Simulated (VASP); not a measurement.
# H-terminated Si(111): relaxation, ionisation energy and affinity

Where do the bulk band edges lie against the vacuum outside H-terminated Si(111)?

Main program and level: VASP 6.6.1; PBE; plane waves and PAW (Si), in the first sound run; inputs show where later runs differ.

Experimental background.

For Si, diamond cubic (unstructured n-type silicon wafer, reference for black silicon, 300 K), “Enhanced near-infrared absorber: two-step fabricated structured black silicon and its device application” (2018, pmc:6179974) gives, by absorptance spectroscopy with Tauc analysis: band gap (indirect optical gap from Tauc plot of Kubelka-Munk function) 1.12 eV [Extrapolated Tauc tangent of Kubelka-Munk function at room temperature; phonon-assisted …].

### Step 1. The structure

The structure is cubic, space group Fd-3m (No. 227). The conventional cell has a = 5.430 Å, b = 5.430 Å, c = 5.430 Å, α = 90.00°, β = 90.00°, γ = 90.00°. Nearest to Si lie 4 Si at 2.35 Å.

Structure file:

```
Si
1.0
     0.00000    2.71500    2.71500
     2.71500    0.00000    2.71500
     2.71500    2.71500    0.00000
Si
2
Direct
  0.00000 0.00000 0.00000
  0.25000 0.25000 0.25000
```

### Step 2. Relaxing the bulk crystal

The later steps need the crystal at this functional's own lattice; a raised cutoff keeps the stress reliable while the cell changes.

Contents of INCAR:

```
SYSTEM = Si
PREC = Accurate
ENCUT = 350
EDIFF = 1E-06
NELM = 120
ISMEAR = 0
SIGMA = 0.03
LREAL = .FALSE.
ALGO = Normal
GGA = PE
NBANDS = 10
LORBIT = 11
LWAVE = .FALSE.
LCHARG = .FALSE.
KPAR = 4
IBRION = 2
NSW = 40
ISIF = 3
EDIFFG = -0.02
POTIM = 0.4
```

Contents of POSCAR:

```
Si
1.0
    0.0000000000      2.7150000000      2.7150000000
    2.7150000000      0.0000000000      2.7150000000
    2.7150000000      2.7150000000      0.0000000000
Si
2
Direct
    0.0000000000      0.0000000000      0.0000000000
    0.2500000000      0.2500000000      0.2500000000
```

Contents of KPOINTS:

```
Automatic mesh
0
Gamma
6 6 6
0 0 0
```

Potentials, in the order of the species: Si (PBE family, release 64).

Launch:

```sh
mpirun -np 4 vasp_std
```

What it wrote:

```text
[banner, memory and clock lines left out]
running    4 mpi-ranks, on    1 nodes
 distrk:  each k-point on    1 cores,    4 groups
 distr:  one band on    1 cores,    1 groups

 POSCAR found type information on POSCAR Si
 POSCAR found :  1 types and       2 ions
 LDA part: xc-table for (Slater+PW92), standard interpolation
 POSCAR, INCAR and KPOINTS ok, starting setup
 FFT: planning ... GRIDC
 FFT: planning ... GRID_SOFT
 FFT: planning ... GRID
 WAVECAR not read
 entering main loop
       N       E                     dE             d eps       ncg     rms          rms(c)
DAV:   1     0.281294335346E+01    0.28129E+01   -0.25663E+03   320   0.441E+02
DAV:   2    -0.105494209677E+02   -0.13362E+02   -0.12214E+02   444   0.698E+01
DAV:   3    -0.109990186862E+02   -0.44960E+00   -0.44837E+00   404   0.112E+01
DAV:   4    -0.110029602080E+02   -0.39415E-02   -0.39409E-02   412   0.123E+00
DAV:   5    -0.110029775017E+02   -0.17294E-04   -0.17293E-04   402   0.748E-02    0.492E+00
DAV:   6    -0.108753570669E+02    0.12762E+00   -0.76370E-02   354   0.121E+00    0.301E+00
DAV:   7    -0.108171942994E+02    0.58163E-01   -0.14569E-01   364   0.180E+00    0.188E-01
DAV:   8    -0.108184341657E+02   -0.12399E-02   -0.50163E-03   352   0.415E-01    0.824E-02
DAV:   9    -0.108186445652E+02   -0.21040E-03   -0.20580E-04   408   0.916E-02    0.587E-02
DAV:  10    -0.108186679977E+02   -0.23433E-04   -0.20581E-05   366   0.277E-02    0.464E-03
DAV:  11    -0.108186688096E+02   -0.81185E-06   -0.19429E-06   380   0.778E-03
   1 F= -.10818669E+02 E0= -.10818669E+02  d E =-.108187E+02
 curvature:   0.00 expect dE= 0.000E+00 dE for cont linesearch  0.000E+00
 trial: gam= 0.00000 g(F)=  0.372E-46 g(S)=  0.146E-01 ort = 0.000E+00 (trialstep = 0.100E+01)
 search vector abs. value=  0.146E-01
 bond charge predicted
       N       E                     dE             d eps       ncg     rms          rms(c)
DAV:   1    -0.108278676103E+02   -0.91996E-02   -0.17069E-01   338   0.190E+00    0.387E-01
DAV:   2    -0.108249025550E+02    0.29651E-02   -0.29463E-03   340   0.301E-01    0.243E-01
DAV:   3    -0.108233070419E+02    0.15955E-02   -0.30208E-03   340   0.233E-01    0.768E-02
DAV:   4    -0.108233086139E+02   -0.15719E-05   -0.50335E-05   362   0.485E-02    0.668E-02
DAV:   5    -0.108233009311E+02    0.76828E-05   -0.92248E-06   346   0.176E-02    0.158E-02
DAV:   6    -0.108233011078E+02   -0.17676E-06   -0.13458E-07   188   0.268E-03
   2 F= -.10823301E+02 E0= -.10823301E+02  d E =-.463230E-02
 trial-energy change:   -0.004632  1 .order   -0.004820   -0.014626    0.004986
 step:   0.7346(harm=  0.7458)  dis= 0.00000  next Energy=   -10.823966 (dE=-0.530E-02)
 bond charge predicted
       N       E                     dE             d eps       ncg     rms          rms(c)
DAV:   1    -0.108242744299E+02   -0.97350E-03   -0.12195E-02   336   0.511E-01    0.104E-01
DAV:   2    -0.108240678051E+02    0.20662E-03   -0.21042E-04   340   0.802E-02    0.647E-02
DAV:   3    -0.108239607834E+02    0.10702E-03   -0.21395E-04   334   0.621E-02    0.211E-02
DAV:   4    -0.108239614904E+02   -0.70707E-06   -0.35575E-06   338   0.130E-02
   3 F= -.10823961E+02 E0= -.10823961E+02  d E =-.529268E-02
 curvature:  -0.37 expect dE=-0.569E-07 dE for cont linesearch -0.569E-07
 trial: gam=-0.00322 g(F)=  0.753E-46 g(S)=  0.153E-06 ort = 0.473E-04 (trialstep = 0.947E+00)
 search vector abs. value=  0.102E-09
 reached required accuracy - stopping structural energy minimisation
```

Wall time 1.8 s (4 MPI ranks of Intel Xeon 6975P-C (Granite Rapids), shared host); peak memory 0.47 GiB; 5.2 s of CPU time.

Lines that name or quote the potential files are left out of all logs, and their timing lines are given in words.

Parts of OUTCAR (step 2):

```text
ion  position               nearest neighbor table
   1  0.000  0.000  0.000-   2 2.35   2 2.35   2 2.35   2 2.35
   2  0.250  0.250  0.250-   1 2.35   1 2.35   1 2.35   1 2.35

  LATTYP: Found a face centered cubic cell.
 ALAT       =     5.4300000000

 Subroutine GETGRP returns: Found 48 space group operations
 (whereof 24 operations were pure point group operations)

The static configuration has the point symmetry T_d .
 The point group associated with its full space group is O_h .

 Found     16 irreducible k-points:

   k-points           NKPTS =     16   k-points in BZ     NKDIM =     16   number of bands    NBANDS=     10

   dimension x,y,z NGX =    24 NGY =   24 NGZ =   24
   dimension x,y,z NGXF=    48 NGYF=   48 NGZF=   48

   ENCUT  =  350.0 eV  25.72 Ry    5.07 a.u.   5.86  5.86  5.86*2*pi/ulx,y,z

   NELECT =       8.0000    total number of electrons

 k-points in reciprocal lattice and weights: Automatic mesh
   0.00000000  0.00000000  0.00000000       0.005
   0.16666667  0.00000000  0.00000000       0.037
   0.33333333  0.00000000  0.00000000       0.037
   0.50000000  0.00000000  0.00000000       0.019
   0.16666667  0.16666667  0.00000000       0.028
   0.33333333  0.16666667  0.00000000       0.111
   0.50000000  0.16666667  0.00000000       0.111
  -0.33333333  0.16666667  0.00000000       0.111
  -0.16666667  0.16666667  0.00000000       0.056
[...]
-0.33333333  0.33333333  0.16666667       0.111
  -0.33333333  0.50000000  0.16666667       0.056

 average (electrostatic) potential at core
       1 -83.4692       2 -83.4692

 E-fermi :   5.8092

 k-point     1 :       0.0000    0.0000    0.0000
  band No.  band energies     occupation
      1      -6.1921      2.00000
      2       5.6251      2.00000
      3       5.6251      2.00000
      4       5.6251      2.00000
      5       8.1791      0.00000
      6       8.1791      0.00000
      7       8.1791      0.00000
      8       8.7589      0.00000
      9      13.3339      0.00000
    ...

 k-point     2 :       0.1667    0.0000    0.0000
  band No.  band energies     occupation
      1      -5.8374      2.00000
      2       3.2608      2.00000
      3       5.1838      2.00000
      4       5.1838      2.00000
      5       7.9099      0.00000
      6       8.8159      0.00000
      7       8.8159      0.00000
      8      10.9040      0.00000
      9      12.7126      0.00000
    ...

 k-point     3 :       0.3333    0.0000    0.0000
  band No.  band energies     occupation
      1      -4.8418      2.00000
      2       0.3535      2.00000
      3       4.6414      2.00000
      4       4.6414      2.00000
      5       7.3169      0.00000
      6       9.1270      0.00000
      7       9.1270      0.00000
      8      13.4083      0.00000
      9      13.5812      0.00000
    ...

  Total        0.0016253      0.0016253      0.0016253      0.0000000      0.0000000     -0.0000000
  in kB        0.0636894      0.0636894      0.0636894      0.0000000      0.0000000     -0.0000000
  external PRESSURE =       0.0636894 kB  Pullay stress =       0.0000000 kB

  energy-cutoff  :      350.00
  volume of cell :       40.89
      direct lattice vectors                 reciprocal lattice vectors
    -0.000000000  2.734344326  2.734344326    -0.182859194  0.182859194  0.182859194
     2.734344326 -0.000000000  2.734344326     0.182859194 -0.182859194  0.182859194
     2.734344326  2.734344326  0.000000000     0.182859194  0.182859194 -0.182859194

 POSITION                                       TOTAL-FORCE (eV/Angst)
 -----------------------------------------------------------------------------------
      0.00000      0.00000      0.00000         0.000000      0.000000      0.000000
      1.36717      1.36717      1.36717        -0.000000     -0.000000     -0.000000
 -----------------------------------------------------------------------------------
    total drift:                               -0.000000     -0.000000      0.000000

  FREE ENERGIE OF THE ION-ELECTRON SYSTEM (eV)
  ---------------------------------------------------
  free  energy   TOTEN  =       -10.8239614904 eV

  energy  without entropy=      -10.8239614904  energy(sigma->0) =      -10.82396149

 reached required accuracy - stopping structural energy minimisation

 total charge
# of ion       s       p       d       tot
------------------------------------------
    1        0.748   0.933   0.000   1.681
    2        0.748   0.933   0.000   1.681
--------------------------------------------------
tot          1.497   1.865   0.000   3.362

[... 3 further parts left out ...]
```

CONTCAR:

```
Si
   1.00000000000000
    -0.0000000000000000    2.7343443264274088    2.7343443264274088
     2.7343443264274088   -0.0000000000000000    2.7343443264274088
     2.7343443264274088    2.7343443264274088    0.0000000000000000
  Si
     2
Direct
     0.0000000000000000    0.0000000000000000    0.0000000000000000
     0.2500000000000000    0.2500000000000000    0.2500000000000000
```

The run keeps the 48 symmetry operations of its start, so it cannot find a distortion of lower symmetry.

Relaxation path:

| step | energy less that of the first step (eV) | largest force (eV/Å) | pressure (GPa) | volume (Å³) |
| --- | --- | --- | --- | --- |
| 1 | 0.0000 | 0.0000 | 2.01 | 40.03 |
| 2 | -0.0046 | 0.0000 | -0.67 | 41.20 |
| 3 | -0.0053 | 0.0000 | 0.01 | 40.89 |

```
conventional cell, symmetrised  before  after  change
                         a (Å)   5.430  5.469  +0.7 %
                         b (Å)   5.430  5.469  +0.7 %
                         c (Å)   5.430  5.469  +0.7 %
              volume (Å³/atom)   20.01  20.44  +2.2 %
```

The relaxed structure:

```xyz
2
Lattice="0.0000 2.7343 2.7343 2.7343 0.0000 2.7343 2.7343 2.7343 0.0000" Properties=species:S:1:pos:R:3 pbc="T T T"
Si    0.0000    0.0000    0.0000
Si    1.3672    1.3672    1.3672
```

Numbers from this step:

```
electronic cycles   : 21
electrons           : 8
free energy (TOTEN) : -10.82 eV
Fermi energy        : 5.809 eV
```

The run ended after 3 ionic steps, 0.005 eV below its first step, once forces and stress met EDIFFG = -0.02.

### Step 3. Band edges of the bulk

A static bulk run at the slab's cutoff gives the band edges and the core potentials that tie them to the slab.

Contents of INCAR:

```
SYSTEM = Si
PREC = Normal
ENCUT = 320
EDIFF = 1E-06
NELM = 120
ISMEAR = 0
SIGMA = 0.03
LREAL = .FALSE.
ALGO = Normal
GGA = PE
NBANDS = 10
LORBIT = 11
LWAVE = .FALSE.
LCHARG = .FALSE.
KPAR = 4
```

Contents of POSCAR:

```
Si
1.0
    0.0000000000      2.7343443264      2.7343443264
    2.7343443264      0.0000000000      2.7343443264
    2.7343443264      2.7343443264      0.0000000000
Si
2
Direct
    0.0000000000      0.0000000000      0.0000000000
    0.2500000000      0.2500000000      0.2500000000
```

Contents of KPOINTS:

```
Automatic mesh
0
Gamma
14 14 14
0 0 0
```

Launch:

```sh
mpirun -np 4 vasp_std
```

What it wrote:

```text
[... set-up lines as in an earlier step ...]
 entering main loop
       N       E                     dE             d eps       ncg     rms          rms(c)
DAV:   1     0.204082740280E+01    0.20408E+01   -0.24607E+03  2088   0.419E+02
DAV:   2    -0.106834070922E+02   -0.12724E+02   -0.12328E+02  2944   0.687E+01
DAV:   3    -0.110114748162E+02   -0.32807E+00   -0.32755E+00  2566   0.100E+01
DAV:   4    -0.110137772865E+02   -0.23025E-02   -0.23023E-02  2606   0.108E+00
DAV:   5    -0.110137959581E+02   -0.18672E-04   -0.18671E-04  2598   0.817E-02    0.482E+00
DAV:   6    -0.108980870170E+02    0.11571E+00   -0.68568E-02  2314   0.114E+00    0.294E+00
DAV:   7    -0.108445061982E+02    0.53581E-01   -0.13287E-01  2368   0.171E+00    0.171E-01
DAV:   8    -0.108456865830E+02   -0.11804E-02   -0.48134E-03  2318   0.402E-01    0.798E-02
DAV:   9    -0.108458899261E+02   -0.20334E-03   -0.19814E-04  2656   0.889E-02    0.566E-02
DAV:  10    -0.108459132954E+02   -0.23369E-04   -0.21545E-05  2374   0.281E-02    0.490E-03
DAV:  11    -0.108459139173E+02   -0.62193E-06   -0.15919E-06  2580   0.710E-03
   1 F= -.10845914E+02 E0= -.10845914E+02  d E =-.965927E-13
```

Wall time 1.8 s (4 MPI ranks); peak memory 0.45 GiB.

Parts of OUTCAR (step 3):

```text
  LATTYP: Found a face centered cubic cell.
 ALAT       =     5.4686886528

 Found    104 irreducible k-points:

   k-points           NKPTS =    104   k-points in BZ     NKDIM =    104   number of bands    NBANDS=     10

   dimension x,y,z NGX =    18 NGY =   18 NGZ =   18
   dimension x,y,z NGXF=    36 NGYF=   36 NGZF=   36

   ENCUT  =  320.0 eV  23.52 Ry    4.85 a.u.   5.64  5.64  5.64*2*pi/ulx,y,z

   NELECT =       8.0000    total number of electrons

 E-fermi :   5.7481

 k-point     1 :       0.0000    0.0000    0.0000
  band No.  band energies     occupation
      1      -6.1990      2.00000
      2       5.6171      2.00000
      3       5.6171      2.00000
      4       5.6171      2.00000
      5       8.1761      0.00000
      6       8.1761      0.00000
      7       8.1761      0.00000
      8       8.7497      0.00000
      9      13.3425      0.00000
    ...

 k-point     2 :       0.0714    0.0000    0.0000
  band No.  band energies     occupation
      1      -6.1333      2.00000
      2       4.9510      2.00000
      3       5.5113      2.00000
      4       5.5113      2.00000
      5       8.2048      0.00000
      6       8.3318      0.00000
      7       8.3319      0.00000
      8       9.2769      0.00000
      9      13.1370      0.00000
    ...

  Total       -0.0203462     -0.0203462     -0.0203462      0.0000000      0.0000000     -0.0000000
  in kB       -0.7972663     -0.7972663     -0.7972663      0.0000000      0.0000000     -0.0000000
  external PRESSURE =      -0.7972663 kB  Pullay stress =       0.0000000 kB

  energy-cutoff  :      320.00
  volume of cell :       40.89
      direct lattice vectors                 reciprocal lattice vectors
     0.000000000  2.734344326  2.734344326    -0.182859194  0.182859194  0.182859194
     2.734344326  0.000000000  2.734344326     0.182859194 -0.182859194  0.182859194
     2.734344326  2.734344326  0.000000000     0.182859194  0.182859194 -0.182859194

 POSITION                                       TOTAL-FORCE (eV/Angst)
 -----------------------------------------------------------------------------------
      0.00000      0.00000      0.00000        -0.000000      0.000000      0.000000
      1.36717      1.36717      1.36717         0.000000     -0.000000     -0.000000
 -----------------------------------------------------------------------------------
    total drift:                               -0.000000     -0.000000     -0.000000

  FREE ENERGIE OF THE ION-ELECTRON SYSTEM (eV)
  ---------------------------------------------------
  free  energy   TOTEN  =       -10.8459139173 eV

  energy  without entropy=      -10.8459139173  energy(sigma->0) =      -10.84591392

 total charge
# of ion       s       p       d       tot
------------------------------------------
    1        0.751   0.930   0.000   1.682
    2        0.751   0.930   0.000   1.682
--------------------------------------------------
tot          1.503   1.861   0.000   3.364

[... 2 parts as in an earlier step ...]

[... 7 further parts left out ...]
```

The gap is read on the k-mesh alone, so it is an upper bound where the band edges lie off the mesh.

This step gave:

| Quantity | Value |
| --- | --- |
| electronic cycles | 11 |
| free energy (TOTEN) | -10.85 eV |
| Fermi energy | 5.748 eV |
| metallic | no |
| gap on the k-mesh | 0.6138 eV |
| least direct gap on the k-mesh | 2.559 eV |

[end of part 1 of 3]

[Lines on the potential files, build, host, timing and source positions are cut from VASP's logs without a mark.]

[Logs are printed without paths, hosts, clocks, repeated set-up lines and the standing remarks that a program may print on its own settings, such as how far it seeks lower states.]

[Hosts, paths, dates, database ids (printed as entryN), source tags and the programs' standing remarks are cut or masked in the printed files.]

[Runs that stopped without an error message from VASP are left out.]

[In band tables of VASP the shares of atoms and orbitals are scaled to a sum of 1 inside the atoms' spheres.]
